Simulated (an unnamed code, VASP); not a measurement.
# Cross-check of PIr2 between VASP and the unnamed code, part 2 of 2

One calculation is typed for both programs; each brings its own data sets. How far apart do they land? The cell is taken from a series of runs on this material, whose earlier steps may have relaxed, scaled, displaced or heated it; both programs get it as it stands.

VASP 6.6.1 and the unnamed code.

So far: The structure; VASP: zone-centre phonons, PBEsol.

**3. The unnamed code: zone-centre phonons, PBEsol**

Level of this step: the unnamed code beside VASP: Kohn-Sham DFT, plane waves, PBEsol (unnamed code).

The unnamed code runs on its PAW soft_1 files.

The same cell, functional, mesh and smearing now go to the unnamed code, which takes its cutoff from its data sets.

Contents of input.yaml:

```yaml
crystal:
  lattice:
    - [0.0, 2.738263287, 2.738263287]
    - [2.738263287, 0.0, 2.738263287]
    - [2.738263287, 2.738263287, 0.0]
  atoms:
    - { symbol: P, position: [0.0, 0.0, 0.0] }
    - { symbol: Ir, position: [0.25, 0.25, 0.25] }
    - { symbol: Ir, position: [0.75, 0.75, 0.75] }
kpoints:
  mp_grid: { grid: [16, 16, 16] }
hamiltonian:
  xc: pbesol
  pseudopotentials: { kind: paw, paw: { folder: soft_1 }, xc_functional: pbe }
scf:
  occupations: { method: methfessel_paxton, width: 0.2 }
output:
  eigenvalues: true
phonons:
  method: dfpt
  qmesh: [4, 4, 4]
  temperatures: { t_max: 1000, t_step: 50 }
  qpath:
    path:
      - [[0.0, 0.0, 0.0], [0.5, 0.0, 0.5], [0.625, 0.25, 0.625]]
      - [[0.375, 0.375, 0.75], [0.0, 0.0, 0.0], [0.5, 0.5, 0.5], [0.5, 0.25, 0.75], [0.5, 0.0, 0.5]]
    npoints: 10
```

Run with:

```console
dft run input.yaml --threads 4 --pin off --max-ram 10240MiB --backend cpu --events-out ev --progress --plain --runs-dir out
```

Numbers of over 12 decimals in the logs are rounded to 6 here.

What it wrote:

```text
Engine: dft, aarch64-unknown-linux-gnu
Pseudopotentials: kind: paw
Pseudopotential: P, paw, valence charge 5, recommended cutoff 420 eV (normal), soft_1/P.paw
Pseudopotential: Ir, paw, valence charge 17, recommended cutoff 420 eV (normal), soft_1/Ir.paw
Functional definition: PBEsol
  exchange = pbesol_x
  correlation = pbesol_c
Crystal: 3 atoms, lattice volume = 41.063 Å³
Basis set: ecut = 420 eV, 821 PW (Γ), exchange–correlation on 54×54×54 points (8 copies of the dense FFT grid, shifted against one another)
Bands: 24, of which v1, the nominal top of the filled ones, is band 20 counted from 1 (19 counted from 0)
Symmetry: 48 space group operations
k-points: 145 of 4096
Non-local potential: P, projectors of the file, l = 0: 2, l = 1: 2, l = 2: 1
Non-local potential: Ir, projectors of the file, l = 0: 3, l = 1: 2, l = 2: 2, l = 3: 1
PAW form: soft (Blöchl's): semilocal exchange-correlation on the pseudo side does not see the compensation charge
PAW frozen core: P, regenerated for the run's functional, and the local potential with it (the file was generated under x = pbe(κ = 0.804, μ = 0.219515), c = pbe(β = 0.066725))
PAW frozen core: Ir, regenerated for the run's functional, and the local potential with it (the file was generated under x = pbe(κ = 0.804, μ = 0.219515), c = pbe(β = 0.066725))
PAW one-centre angular grid: P, 110 points (default); XC on 64 Gauss nodes
PAW one-centre angular grid: Ir, 590 points (default); XC on 64 Gauss nodes
Initial density: superposition of atomic densities (chi_scale 0.1, normalization cell, long waves kept (reshape's long-wave potential 0.00 eV rms))
Initial wavefunctions: pseudopotential atomic-orbital guess
Functional: x = pbesol(κ = 0.804, μ = 0.123457), c = pbesol(β = 0.046)
SCF iter   1: F=—  HF=-24342.406444 eV  |F-HF|=—  |Δ(HF+E_count)|=         —  Δρ=4.79e-2  dr2=4.51e-1  ethr=3.10e-3  ⟨swp⟩=5.1  Hψ=14792  notcnv=0
preconditioner: auto → Kerker (q_TF=auto, 2.705 Å⁻¹)  [metal: Δε(μ)=0.035 eV  Ē_g=8.976 eV  σ=0.200 eV  W_gap=0.15  n_scr=14 (ndim 8)  ℏωp=27.8 eV  f_vac=0.000  D(μ)=0.72/eV (n_scr^D=0)]
SCF iter   2: F=—  HF=-24342.286859 eV  |F-HF|=—  |Δ(HF+E_count)|=   1.20e-1  S|Δr|=    0.00e0  Δρ=2.85e-2  dr2=1.87e-1  ethr=1.16e-3  ⟨swp⟩=1.0  Hψ=4640  notcnv=0
SCF iter   3: F=—  HF=-24342.209261 eV  |F-HF|=—  |Δ(HF+E_count)|=   7.76e-2  S|Δr|=    0.00e0  Δρ=3.74e-3  dr2=8.05e-3  ethr=4.78e-4  ⟨swp⟩=2.5  Hψ=5410  notcnv=0
SCF iter   4: F=—  HF=-24342.207344 eV  |F-HF|=—  |Δ(HF+E_count)|=   1.92e-3  S|Δr|=    0.00e0  Δρ=1.28e-3  dr2=8.11e-4  ethr=2.07e-5  ⟨swp⟩=2.1  Hψ=4918  notcnv=0
SCF iter   5: F=—  HF=-24342.207294 eV  |F-HF|=—  |Δ(HF+E_count)|=   5.02e-5  S|Δr|=    0.00e0  Δρ=3.92e-4  dr2=8.08e-5  ethr=2.08e-6  ⟨swp⟩=2.3  Hψ=5177  notcnv=0
SCF iter   6: F=—  HF=-24342.207304 eV  |F-HF|=—  |Δ(HF+E_count)|=   1.01e-5  S|Δr|=    0.00e0  Δρ=8.05e-5  dr2=2.24e-6  ethr=2.07e-7  ⟨swp⟩=2.1  Hψ=4799  notcnv=0
SCF iter   7: F=—  HF=-24342.207303 eV  |F-HF|=—  |Δ(HF+E_count)|=   6.80e-7  S|Δr|=    0.00e0  Δρ=1.28e-5  dr2=6.34e-8  ethr=5.75e-9  ⟨swp⟩=2.0  Hψ=4954  notcnv=0  defer=4
SCF iter   8: F=—  HF=-24342.207303 eV  |F-HF|=—  |Δ(HF+E_count)|=   3.06e-8  S|Δr|=    0.00e0  Δρ=1.76e-6  dr2=1.18e-9  ethr=1.63e-10  ⟨swp⟩=2.1  Hψ=5147  notcnv=0  defer=4
SCF iter   9: F=—  HF=-24342.207303 eV  |F-HF|=—  |Δ(HF+E_count)|=  4.22e-10  S|Δr|=    0.00e0  Δρ=4.55e-7  dr2=7.12e-11  ethr=3.04e-12  ⟨swp⟩=2.2  Hψ=5576  notcnv=0  defer=4
SCF iter  10: F=-24342.207303 eV  HF=-24342.207303 eV  |F-HF|=0.00e0  |Δ(HF+E_count)|=  2.18e-11  S|Δr|=    0.00e0  Δρ=5.36e-8  dr2=1.06e-12  ethr=1.00e-12  ⟨swp⟩=7.3  Hψ=16809  notcnv=0
the search or the solves at the SCF's close seem to have found levels that the self-consistency loop had missed (the run counts 1). By its estimate they hold under 1e-12 electrons; where the run keeps them, the occupations were computed again with them
SCF 1 converged in 10 iterations: F = -24342.207303 eV  dr2 = 1.06e-12
  greatest PAW one-centre occupation: 1.000 electrons in one spin orbital (limit 2), on the Ir atom at site 2 (counted from 0), in its partial waves of l = 0
phonons: the bands overlap, so this run is a metal and interpolates without the dipole-dipole term. If the crystal is really an insulator or semiconductor, its LO-TO splitting is missing
NSCF: frozen V_eff on 145 k-points
WARN: eigensolver did not converge (k=63): 1 band(s) unlocked after 20 sweeps at ethr=1.24e-12 eV (storage-precision floor; scheduled 1.00e-12 eV) (lowest unlocked band 23, counted from 0; max residual 3.48e-6 eV among the unlocked bands, 3.48e-6 eV over every band; other slots of this pass that fall short are told together in one closing line; warning suppressed until the next SCF loop or pass starts)
NSCF: frozen V_eff on 349 k-points
DFPT response loops at q = (0, 0, 0) (fractional): preconditioner auto → Kerker (q_TF=auto, 2.705 Å⁻¹) (partly filled bands, converged f_vac=0.000); β = 1.00, the filter's whole step (`scf.mixing.beta` (0.50) is not read by the response loops under this deck's `scf.mixing.preconditioner`; to damp them name `kerker` or `kerker_dos`, under which they read `scf.mixing.beta`, and type it under 1.00, their step now; both keys bind the ground state too); Broyden in place of MSR1
NSCF: frozen V_eff on 4352 k-points
DFPT response loops at q = (0, 0, 0.25) (fractional): mixed as the last ones told, above
NSCF: frozen V_eff on 2196 k-points
DFPT response loops at q = (0, 0, -0.5) (fractional): mixed as the last ones told, above
NSCF: frozen V_eff on 2320 k-points
DFPT response loops at q = (0, 0.25, 0.25) (fractional): mixed as the last ones told, above
NSCF: frozen V_eff on 8192 k-points
DFPT response loops at q = (0, 0.25, -0.5) (fractional): mixed as the last ones told, above
phonons.qmesh, q = [0.0000, 0.2500, -0.5000]: its response loops start from zero, take more passes and end by a threshold: the memory limit or budget leaves too little room for the subspace of the ground state's own states beside the solves, or none could be made (phonons.method)
NSCF: frozen V_eff on 4352 k-points
DFPT response loops at q = (0, 0.25, -0.25) (fractional): mixed as the last ones told, above
NSCF: frozen V_eff on 1242 k-points
DFPT response loops at q = (0, -0.5, -0.5) (fractional): mixed as the last ones told, above
NSCF: frozen V_eff on 2320 k-points
DFPT response loops at q = (0.25, -0.5, -0.25) (fractional): mixed as the last ones told, above
SCF converged after 10 iterations
Stability not checked: this state was not tested for a lower state beside it, because cold or Methfessel-Paxton smearing, or corrected tetrahedra, fill the levels in a way that the test cannot read (fill_not_monotonic; see scf.lower_state_search)
Free energy (F): -24342.207303 eV
Harris-Foulkes:  -24342.207303 eV  (|F-HF|=0.00e0)
Internal energy: -24342.209197 eV  (E = F + TS)
E sigma→0 (E₀):  -24342.207777 eV
Entropy (-TS):   0.001894 eV (0.631 meV/atom)
Fermi energy:    21.406256 eV
--- Per-component energies (eV) ---
  E_band       = -237.556288
  E_kinetic    = 1167.569684
  E_local      = -2866.331476  (includes V_loc(G=0)·N_el)
  E_nonlocal   = 417.257016
  E_hartree    = 1100.648827
  E_xc         = -536.186283
  E_vxc        = -581.674018  (∫ρ·V_xc dr)
  E_paw        = -18804.593995  (= ΣΔE_a)
  E_vpaw       = -575.675931  (= ΣTr[D̂ρ^β])
  E_aug_tail   = 0.000724  (compensation charges beyond the density's cutoff)
  E_ewald      = -4821.150487
  E_core_change = 0.576792  (= ΣΔE_core)
  E_smearing   = 0.001894  (= −TS)
  E_closure    = 0.000000  (closes the sum)
  Σ components = -24342.207303   (vs F -24342.207303, Δ=0.00e0)
--- Band table (eV; the first three rows and the last of 145) ---
  k-point 0: bands = [... 16 lower, 20.8430, 21.8562, 23.1392, 23.1392, 25.9971, 25.9971, 25.9971, 26.4392]
  k-point 1: bands = [... 16 lower, 20.7706, 21.9916, 22.8982, 22.8982, 25.5168, 25.9227, 25.9227, 26.5539]
  k-point 2: bands = [... 16 lower, 20.5565, 22.3276, 22.3276, 22.3766, 24.4611, 25.8818, 25.8818, 26.7474]
  k-point 144: bands = [... 16 lower, 18.7212, 19.5336, 19.9404, 20.3504, 23.3418, 23.3418, 28.9596, 28.9596]
--- Phonons (Γ-DFPT): 2 representative perturbations + reference (Σ response iterations 7) ---
  ASR residual: 5.212e-5 → 0.000e0 eV/Å²; symmetrization residual: 4.865e-7 eV/Å²
  ASR residual per site (eV/Å²): 1.50e-6 5.21e-5 5.21e-5
  Γ frequencies (cm⁻¹): 0.00 0.00 0.00 196.66 196.66 196.66 356.76 356.76 356.76
--- Phonons (arbitrary-q DFPT): 8 irreducible q on the 4×4×4 mesh ---
  q = [0.0000, 0.0000, 0.0000] (star 1, of the zone-centre solve; hermiticity 5.72e-8, symmetrization 8.72e-14): -0.00 -0.00 0.00 196.66 196.66 196.66 356.76 356.76 356.76
  q = [0.0000, 0.0000, 0.2500] (star 8, 2 solved perturbations on 2176 of 4096 k-point pairs; hermiticity 2.65e-7, symmetrization 2.25e-13): 85.81 85.81 116.42 183.39 185.27 185.27 355.92 355.92 411.42
  q = [0.0000, 0.0000, -0.5000] (star 4, 2 solved perturbations on 1098 of 4096 k-point pairs; hermiticity 4.29e-8, symmetrization 8.41e-14): 138.35 138.35 149.53 153.33 153.33 183.45 354.34 354.34 420.86
  q = [0.0000, 0.2500, 0.2500] (star 6, 4 solved perturbations in 3616 linear systems a pass and spin channel, the states on 1160 of 4096 k-point pairs; hermiticity 1.42e-7, symmetrization 1.17e-13): 57.09 57.09 151.84 162.92 184.70 184.70 359.56 359.56 423.74
  q = [0.0000, 0.2500, -0.5000] (star 24, 4 solved perturbations in 12544 linear systems a pass and spin channel, the states on 4096 of 4096 k-point pairs; hermiticity 9.91e-7, symmetrization 4.96e-14): 96.49 109.65 119.43 165.52 173.82 205.52 360.55 372.33 427.08
  q = [0.0000, 0.2500, -0.2500] (star 12, 4 solved perturbations in 6672 linear systems a pass and spin channel, the states on 2176 of 4096 k-point pairs; hermiticity 2.09e-7, symmetrization 2.54e-13): 64.60 135.04 146.33 158.50 169.01 200.86 357.11 372.00 413.41
  q = [0.0000, -0.5000, -0.5000] (star 3, 4 solved perturbations in 1940 linear systems a pass and spin channel, the states on 621 of 4096 k-point pairs; hermiticity 1.13e-7, symmetrization 7.52e-14): 38.09 85.45 85.45 163.34 163.34 221.62 364.31 364.31 466.26
  q = [0.2500, -0.5000, -0.2500] (star 6, 4 solved perturbations in 3498 linear systems a pass and spin channel, the states on 1160 of 4096 k-point pairs; hermiticity 6.94e-8, symmetrization 7.97e-14): 38.51 87.10 152.90 152.90 172.57 219.28 364.28 401.22 401.22
  sum rule: each row above includes the acoustic sum rule's correction from the zone centre's row sums; it moved no ω² by more than (0.27 cm⁻¹)²
  mesh force constants: q→R imaginary residual 6.03e-18; ASR residual 5.212e-5 → 0.000e0 eV/Å²; symmetrization residual 2.132e-14 eV/Å²
  interpolated dispersion: 62 rows × 9 modes
  density of states and harmonic sums: on the 20×20×20 q-mesh, interpolated from the force constants of a 4×4×4 supercell (no non-analytic term)
  largest difference from the sums on the solved wave vectors: F 1.11e-2 eV, S 1.51e-5 and C_V 4.01e-6 eV/K
  zero-point energy: 0.124030 eV/cell   skipped modes (ω ≤ 0): 3   left out of the sums: 4.17e-5 of the cell's modes: C_V's classical limit lies that fraction below 3 k_B per atom; for a crystal, a wire or a layer, F and S can be off by more, and a phonons.interpolated_qmesh denser along its periods is the remedy for the sampling
```

The job ended after 18 min (4 threads of Arm Neoverse V2, shared host; peak memory 6.7 GiB).

**4. Side by side**

Known differences besides the potentials themselves: VASP's run holds the zone centre alone; the data sets hold 39 valence electrons in the unnamed code (on its PAW soft_1 files) and 23 in VASP; the cutoff is 420 eV in the unnamed code and 500 eV in VASP; the unnamed code makes its cores anew for this functional, VASP keeps those of its PBE data sets. Total energies have different zeros and are not compared.

Compared:

```
                  quantity  unnamed  VASP  difference
optical mode 1 to 3 (cm⁻¹)   196.7  199.1     -1.21 %
optical mode 4 to 6 (cm⁻¹)   356.8  366.5     -2.67 %
```

Modes are paired by rising frequency, not by their patterns, so a pair may set unlike modes beside each other; they are those without the splitting of longitudinal modes.

**5. What came out**

- r.m.s. difference of the optical zone-centre modes, each program's sorted by frequency (zone-centre phonons, PBEsol): 7.1 cm⁻¹
- difference in optical mode 4 to 6 (zone-centre phonons, PBEsol): -2.7 %

The r.m.s. difference of the optical zone-centre modes, each program's sorted by frequency is 7.1 cm⁻¹ (zone-centre phonons, PBEsol). The data sets hold unlike numbers of valence electrons (39 in the unnamed code and 23 in VASP), so part of the differences may come from the potentials. Among the rows given in per cent, the largest difference of the zone-centre phonons, PBEsol pair is in optical mode 4 to 6, -2.7 %. How closely two codes agree says nothing of how well the functional describes the real material.

[Lines on the potential files, build, host, timing and source positions are cut from VASP's logs without a mark.]

[Logs are printed without paths, hosts, clocks, repeated set-up lines and the standing remarks that a program may print on its own settings, such as how far it seeks lower states.]

[Hosts, paths, dates, database ids (printed as entryN), source tags and the programs' standing remarks are cut or masked in the printed files.]

[VASP runs that did not converge can be left out without a line of their own.]
